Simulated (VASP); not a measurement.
# SrSn2As2 (R-3m) in VASP: a series of runs

The runs below take SrSn2As2 through single point, with PBEsol.

Program: VASP 6.6.1. These are calculated values, not measurements. Logs are shortened: lines on timing, memory, paths and dates and some standing lists are left out, and cuts for length are marked.

## (1) The cell of the first run

Symmetry: R-3m, No. 166, trigonal system. The conventional cell has a = 4.029 Å, b = 4.029 Å, c = 25.611 Å, α = 90.00°, β = 90.00°, γ = 120.00°. Within 4.1 Å of Sr (site symmetry -3m) lie 6 As at 3.00 Å and 6 Sn at 3.95 Å and 6 Sr at 4.03 Å. Within 3.5 Å of Sn (site symmetry 3m) lie 3 As at 2.66 Å and 3 Sn at 3.17 Å. Within 3.5 Å of As (site symmetry 3m) lie 3 Sn at 2.66 Å and 3 Sr at 3.00 Å.

## (2) Single point, PBEsol

Input file INCAR:

```
ALGO = Normal
EDIFF = 1E-6
ENCUT = 520
GGA = PS
ISIF = 2
ISMEAR = -1
LASPH = T
LCHARG = F
LREAL = F
LWAVE = F
NBANDS = 32
NELM = 60
PREC = Accurate
SIGMA = 0.1
```

Input file KPOINTS:

```
k-points
0
Gamma
  5 5 5
```

Input file POSCAR:

```
SrSn2As2
1.0
    2.0143129079      1.1629638449      8.5370327928
   -2.0143129079      1.1629638449      8.5370327928
    0.0000000000     -2.3259286480      8.5370327928
Sr Sn As
1 2 2
Direct
    0.0000000000      0.0000000000      0.0000000000
    0.2086000000      0.2086000000      0.2086000000
    0.7914000000      0.7914000000      0.7914000000
    0.4073600000      0.4073600000      0.4073600000
    0.5926400000      0.5926400000      0.5926400000
```

Potentials or basis: VASP PAW PBE potentials, release 64 (Sr_sv, Sn_d, As).

Started as:

```sh
> cat potpaw_PBE.64/Sr_sv/POTCAR potpaw_PBE.64/Sn_d/POTCAR potpaw_PBE.64/As/POTCAR > POTCAR
> mpirun -np 1 vasp_std > vasp.out
```

OUTCAR:

```text
EDIFF = 1E-6
   ENCUT = 520
   GGA = PS
   ISIF = 2
   ISMEAR = -1
   LASPH = T
   LREAL = F
   NELM = 60
   PREC = Accurate

 ion  position               nearest neighbor table
   1  0.000  0.000  0.000-   5 3.00   4 3.00   5 3.00   5 3.00   4 3.00   4 3.00   2 3.95   3 3.95
                             2 3.95   3 3.95   2 3.95   3 3.95
   2  0.209  0.209  0.209-   5 2.66   5 2.66   5 2.66   3 3.17   3 3.17   3 3.17   1 3.95   1 3.95
                             1 3.95
   3  0.791  0.791  0.791-   4 2.66   4 2.66   4 2.66   2 3.17   2 3.17   2 3.17   1 3.95   1 3.95
                             1 3.95
   4  0.407  0.407  0.407-   3 2.66   3 2.66   3 2.66   1 3.00   1 3.00   1 3.00
   5  0.593  0.593  0.593-   2 2.66   2 2.66   2 2.66   1 3.00   1 3.00   1 3.00

  LATTYP: Found a trigonal (rhomboedric) cell.
 ALAT       =     8.8482128309
 COS(alpha) =     0.8963491721

  Lattice vectors:

 A1 = (   2.0143129079,   1.1629638449,   8.5370327928)
 A2 = (  -2.0143129079,   1.1629638449,   8.5370327928)
 A3 = (   0.0000000000,  -2.3259286480,   8.5370327928)

Analysis of symmetry for initial positions (statically):
=====================================================================
 Subroutine PRICEL returns:
 Original cell was already a primitive cell.

 Routine SETGRP: Setting up the symmetry group for a
 trigonal (rhombohedral) supercell.

 Subroutine GETGRP returns: Found 12 space group operations
 (whereof 12 operations were pure point group operations)
 out of a pool of 12 trial point group operations.

The static configuration has the point symmetry D_3d.

Analysis of symmetry for dynamics (positions and initial velocities):
=====================================================================
 Subroutine PRICEL returns:
 Original cell was already a primitive cell.

 Routine SETGRP: Setting up the symmetry group for a
 trigonal (rhombohedral) supercell.

 Subroutine GETGRP returns: Found 12 space group operations
 (whereof 12 operations were pure point group operations)
 out of a pool of 12 trial point group operations.

The dynamic configuration has the point symmetry D_3d.

 Subroutine INISYM returns: Found 12 space group operations
 (whereof 12 operations are pure point group operations),
 and found     1 'primitive' translations

----------------------------------------------------------------------------------------

                                     Primitive cell

  volume of cell :     119.9918

  direct lattice vectors                    reciprocal lattice vectors
     2.014312908  1.162963845  8.537032793     0.248223599  0.143311954  0.039045578
    -2.014312908  1.162963845  8.537032793    -0.248223599  0.143311954  0.039045578
     0.000000000 -2.325928648  8.537032793     0.000000000 -0.286623908  0.039045562

  length of vectors
     8.848212831  8.848212831  8.848212982     0.289271202  0.289271202  0.289271188

  position of ions in fractional coordinates (direct lattice)
     0.000000000  0.000000000  0.000000000
     0.208600000  0.208600000  0.208600000
     0.791400000  0.791400000  0.791400000
     0.407360000  0.407360000  0.407360000
     0.592640000  0.592640000  0.592640000

  ion indices of the primitive-cell ions
   primitive index   ion index
                 1           1
                 2           2
                 3           3
                 4           4
                 5           5

----------------------------------------------------------------------------------------

 KPOINTS: k-points

Automatic generation of k-mesh.
 Grid dimensions read from file:
 generate k-points for:    5    5    5

 Generating k-lattice:

  Cartesian coordinates                     Fractional coordinates (reciprocal lattice)
     0.049644720  0.028662391  0.007809116     0.200000000  0.000000000  0.000000000
    -0.049644720  0.028662391  0.007809116     0.000000000  0.200000000  0.000000000
     0.000000000 -0.057324782  0.007809112     0.000000000  0.000000000  0.200000000

  Length of vectors
     0.057854240  0.057854240  0.057854238

  Shift w.r.t. Gamma in fractional coordinates (k-lattice)
     0.000000000  0.000000000  0.000000000

 Subroutine IBZKPT returns following result:
 ===========================================

 Found     19 irreducible k-points:

 Following reciprocal coordinates:
            Coordinates               Weight
  0.000000  0.000000  0.000000      1.000000
  0.200000  0.000000  0.000000      6.000000
  0.400000  0.000000  0.000000      6.000000
  0.200000  0.200000  0.000000      6.000000
  0.400000  0.200000 -0.000000     12.000000
 -0.400000  0.200000  0.000000     12.000000
[... 11 lines left out ...]
  0.400000  0.400000  0.400000      2.000000
 -0.400000  0.400000  0.400000      6.000000
   k-points           NKPTS =     19   k-points in BZ     NKDIM =     19   number of bands    NBANDS=     32
   number of dos      NEDOS =    301   number of ions     NIONS =      5
   total plane-waves  NPLWV = 343000
   dimension x,y,z NGX =    70 NGY =   70 NGZ =   70
   dimension x,y,z NGXF=   140 NGYF=  140 NGZF=  140
   ions per type =               1   2   2
   NGX,Y,Z   is equivalent  to a cutoff of  13.15, 13.15, 13.15 a.u.
   NGXF,Y,Z  is equivalent  to a cutoff of  26.30, 26.30, 26.30 a.u.
 SYSTEM =  unknown system
   PREC   = accura    normal or accurate (medium, high low for compatibility)
   ISTART =      0    job   : 0-new  1-cont  2-samecut
   ICHARG =      2    charge: 1-file 2-atom 10-const
   ISPIN  =      1    spin polarized calculation?
   LNONCOLLINEAR =      F non collinear calculations
   LSORBIT =      F    spin-orbit coupling
   LASPH  =      T    aspherical Exc in radial PAW
   ENCUT  =  520.0 eV  38.22 Ry    6.18 a.u.  16.45 16.45 16.45*2*pi/ulx,y,z
   NELM   =     60;   NELMIN=  2; NELMDL= -5     # of ELM steps
   EDIFF  = 0.1E-05   stopping-criterion for ELM
   LREAL  =      F    real-space projection
   EDIFFG = 0.1E-04   stopping-criterion for IOM
   NSW    =      0    number of steps for IOM
   IBRION =     -1    ionic relax: 0-MD 1-quasi-New 2-CG
   NFREE  =      0    steps in history (QN), initial steepest desc. (CG)
   ISIF   =      2    stress and relaxation
   ISYM   =      2    0-nonsym 1-usesym 2-fastsym
   POTIM  = 0.5000    time-step for ionic-motion
   TEBEG  =    0.0;   TEEND  =   0.0 temperature during run
   PSTRESS=    0.0 pullay stress
   NELECT =      48.0000    total number of electrons
   NUPDOWN=      -1.0000    fix difference up-down
   EMIN   =  10.00;   EMAX   =-10.00  energy-range for DOS
   EFERMI =   0.00;   METHOD = LEGACY
   ISMEAR =    -1;   SIGMA  =   0.10  broadening in eV -4-tet -1-fermi 0-gaus
   EFERMI_NEDOS =   21; number of points for ismear=-14 and -15
   IALGO  =     38    algorithm
   IMIX   =      4    mixing-type and parameters
     AMIX     =   0.40;   BMIX     =  1.00
     AMIX_MAG =   1.60;   BMIX_MAG =  1.00
  volume/ion in A,a.u.               =      24.00       161.95
  Fermi-wavevector in a.u.,A,eV,Ry     =   1.206252  2.279486 19.797078  1.455044
  Thomas-Fermi vector in A             =   2.341925
   LORBIT       =      0    0 simple, 1 ext, 2 COOP (PROOUT), +10 PAW based schemes
   GGA     = PS    functional components
   LHFCALC =     F    Hartree Fock is set to
   AEXX    =    0.0000 exact exchange contribution
   IVDW    =     0    specifies the selected vdW correction
   LEPSILON=     F    determine dielectric tensor
   LRPA    =     F    only Hartree local field effects (RPA)
 non-spin polarized calculation
  energy-cutoff  :      520.00
  volume of cell :      119.99
 maximum number of plane-waves:      3261
 NGX is ok and might be reduce to    70
   NGX = 33   NGY = 33   NGZ = 33

 number of electron      48.0000004 magnetization

 Free energy of the ion-electron system (eV)
  ---------------------------------------------------
  ext. energy  EPLUGINS =         0.00000000
  ---------------------------------------------------
  free energy    TOTEN  =       -22.96540539 eV

  energy without entropy =      -22.94812949  energy(sigma->0) =      -22.95676744

 E-fermi :   6.9646     XC(G=0): -10.3096

 val. band max:        6.5834561918   @ k =   0.4000   0.4000   0.4000
 cond. band min:       7.0957066404   @ k =  -0.4000   0.2000   0.2000
 fundamental gap:      0.5122504486
 Fermi energy:         6.9645620630

 k-point     1 :       0.0000    0.0000    0.0000
  band No.  band energies     occupation
      1     -28.6201      2.00000
      2     -15.0016      2.00000
      3     -15.0016      2.00000
      4     -14.9270      2.00000
      5     -14.9270      2.00000
      6     -14.9145      2.00000
[... 24 lines left out ...]
     31      10.1427      0.00000
     32      10.1599      0.00000

 k-point     2 :       0.2000    0.0000    0.0000
  band No.  band energies     occupation
      1     -28.6110      2.00000
      2     -14.9992      2.00000
      3     -14.9965      2.00000
      4     -14.9315      2.00000
      5     -14.9111      2.00000
      6     -14.8980      2.00000
[... 24 lines left out ...]
     31      10.3730      0.00000
     32      10.4509      0.00000

 k-point     3 :       0.4000    0.0000    0.0000
  band No.  band energies     occupation
      1     -28.5962      2.00000
      2     -14.9901      2.00000
      3     -14.9881      2.00000
      4     -14.9368      2.00000
      5     -14.9099      2.00000
      6     -14.8803      2.00000
[... 24 lines left out ...]
     31      11.5699      0.00000
     32      12.3213      0.00000

 k-point     4 :       0.2000    0.2000    0.0000
  band No.  band energies     occupation
      1     -28.6110      2.00000
      2     -14.9992      2.00000
      3     -14.9965      2.00000
      4     -14.9315      2.00000
      5     -14.9111      2.00000
      6     -14.8980      2.00000
[... 24 lines left out ...]
     31      10.4640      0.00000
     32      10.5884      0.00000

 k-point     5 :       0.4000    0.2000   -0.0000
  band No.  band energies     occupation
      1     -28.5990      2.00000
      2     -15.0026      2.00000
      3     -14.9805      2.00000
      4     -14.9279      2.00000
      5     -14.9028      2.00000
      6     -14.8837      2.00000
[... 409 lines left out ...]
     31      11.7700      0.00000
     32      12.1093      0.00000

 k-point    17 :      -0.4000   -0.4000    0.2000
  band No.  band energies     occupation
      1     -28.5962      2.00000
      2     -14.9901      2.00000
      3     -14.9879      2.00000
      4     -14.9366      2.00000
      5     -14.9100      2.00000
      6     -14.8803      2.00000
[... 24 lines left out ...]
     31      11.1611      0.00000
     32      12.0261      0.00000

 k-point    18 :       0.4000    0.4000    0.4000
  band No.  band energies     occupation
      1     -28.6201      2.00000
      2     -15.0016      2.00000
      3     -15.0016      2.00000
      4     -14.9269      2.00000
      5     -14.9269      2.00000
      6     -14.9145      2.00000
[... 24 lines left out ...]
     31       9.8529      0.00000
     32       9.8529      0.00000

 k-point    19 :      -0.4000    0.4000    0.4000
  band No.  band energies     occupation
      1     -28.6110      2.00000
      2     -14.9991      2.00000
      3     -14.9965      2.00000
      4     -14.9315      2.00000
      5     -14.9111      2.00000
      6     -14.8980      2.00000
[... 24 lines left out ...]
     31      10.4888      0.00000
     32      10.9639      0.00000

------------------------ aborting loop because EDIFF is reached ----------------------------------------

  FORCE on cell =-STRESS in cart. coord.  units (eV):
  Direction    XX          YY          ZZ          XY          YZ          ZX
  --------------------------------------------------------------------------------------
  -------------------------------------------------------------------------------------
  Total        7.1931725      7.1931733      5.2942004      0.0000000     -0.0000002      0.0000000
  in kB       96.0460675     96.0460782     70.6902450      0.0000000     -0.0000026      0.0000000
  external PRESSURE =      87.5941302 kB  Pullay stress =       0.0000000 kB

 VOLUME and BASIS-vectors are now :
 -----------------------------------------------------------------------------
  energy-cutoff  :      520.00
  volume of cell :      119.99
      direct lattice vectors                 reciprocal lattice vectors
     2.014312908  1.162963845  8.537032793     0.248223599  0.143311954  0.039045578
    -2.014312908  1.162963845  8.537032793    -0.248223599  0.143311954  0.039045578
     0.000000000 -2.325928648  8.537032793     0.000000000 -0.286623908  0.039045562

 POSITION                                       TOTAL-FORCE (eV/Angst)
 -----------------------------------------------------------------------------------
      0.00000      0.00000      0.00000         0.000000      0.000000      0.000000
      0.00000     -0.00000      5.34248         0.000000      0.000000     -0.617272
      0.00000     -0.00000     20.26862         0.000000     -0.000000      0.617272
      0.00000     -0.00000     10.43294         0.000000      0.000000     -0.319928
      0.00000     -0.00000     15.17816         0.000000     -0.000000      0.319928
 -----------------------------------------------------------------------------------
    total drift:                                0.000000      0.000000     -0.000000

  FREE ENERGIE OF THE ION-ELECTRON SYSTEM (eV)
  ---------------------------------------------------
  free  energy   TOTEN  =       -22.9654053938 eV

  energy  without entropy=      -22.9481294924  energy(sigma->0) =      -22.95676744
```

Run time: 15 min. Hardware: 1 thread of Intel Xeon 8259CL, shared host; peak memory 0.67 GiB.

What came out:

```yaml
Free_energy: -22.9654 eV
Pressure: 8.8 GPa
Largest_force: 0.617 eV/Å
Band_gap_on_the_k_mesh: zero (bands 24 and 25 overlap by 0.11 eV)
```

Forces on the atoms (eV/Å):
```
Sr   0.000  0.000  0.000
Sn   0.000  0.000 -0.617
Sn   0.000  0.000  0.617
As   0.000  0.000 -0.320
As   0.000  0.000  0.320
```

Stress tensor (GPa, compression positive):
```
9.60 0.00 0.00
0.00 9.60 0.00
0.00 0.00 7.07
```

Levels at points of the mesh, in eV from the Fermi level:
```csv
k point,band 21,band 22,band 23,band 24,band 25,band 26,band 27,band 28
"(0.00, 0.00, 0.00)",-2.13,-1.59,-1.59,0.24,0.49,0.99,0.99,2.65
```

Caveat: the k points lie up to 0.36 Å⁻¹ apart; semilocal functionals underestimate gaps, and a narrow one can read as zero; the PAW data sets were made with another functional, which shifts forces and pressure a little; spin-orbit coupling is left out, which moves the levels of the heavy elements.

## (3) Single point, PBEsol

This run uses another cell than the first one, of 25.09 Å³/atom.

Input file INCAR:

```
SYSTEM = SrSn2As2
PREC = Accurate
ENCUT = 520
EDIFF = 1E-7
ISMEAR = -1
SIGMA = 0.1
LREAL = .False.
LASPH = .True.
NELM = 60
ALGO = Normal
ISIF = 2
LWAVE = .False.
LCHARG = .True.
GGA = PS
LELF = .True.
LVHAR = .True.
NBANDS = 32
```

Input file KPOINTS:

```
Automatic mesh
0
Gamma
  5 5 5
  0 0 0
```

Edit POSCAR of step 2 so:

```diff
@@ -2,5 +2,5 @@
 1.0
-    2.0143129079      1.1629638449      8.5370327928
-   -2.0143129079      1.1629638449      8.5370327928
-    0.0000000000     -2.3259286480      8.5370327928
+    2.0443817127      1.1803240736      8.6644699807
+   -2.0443817127      1.1803240736      8.6644699807
+    0.0000000000     -2.3606491198      8.6644699807
 Sr Sn As
```

Potentials or basis: VASP PAW PBE potentials, release 64 (Sr_sv, Sn_d, As).

Started as:

```sh
> cat potpaw_PBE.64/Sr_sv/POTCAR potpaw_PBE.64/Sn_d/POTCAR potpaw_PBE.64/As/POTCAR > POTCAR
> mpirun -np 1 vasp_std > vasp.out
```

Wall time 16 min (1 thread of Intel Xeon 8259CL, shared host); peak memory 0.67 GiB.

The run converged. Its results:

```yaml
Free_energy: -23.2006 eV
Pressure: 5.1 GPa
Largest_force: 0.404 eV/Å
Band_gap_on_the_k_mesh: zero (bands 24 and 25 overlap by 0.03 eV)
```

Forces in eV/Å, atoms in the order of the input:
```
Sr   0.000  0.000  0.000
Sn   0.000  0.000 -0.404
Sn   0.000  0.000  0.404
As   0.000  0.000 -0.212
As   0.000  0.000  0.212
```

Stress tensor (GPa, compression positive):
```
5.76 0.00 0.00
0.00 5.76 0.00
0.00 0.00 3.86
```

Levels at points of the mesh, in eV from the Fermi level:
```
           k point  band 21  band 22  band 23  band 24  band 25  band 26  band 27  band 28
(0.00, 0.00, 0.00)    -2.01    -1.51    -1.51     0.17     0.38     1.02     1.02     2.65
```

Caveat: the cell stands under pressure; semilocal functionals underestimate gaps, and a narrow one can read as zero; the PAW data sets were made with another functional, which shifts forces and pressure a little; spin-orbit coupling is left out, which moves the levels of the heavy elements.

[end of part 1 of 2]

The gap in the log of VASP goes by the Fermi energy; the results here count the filled bands.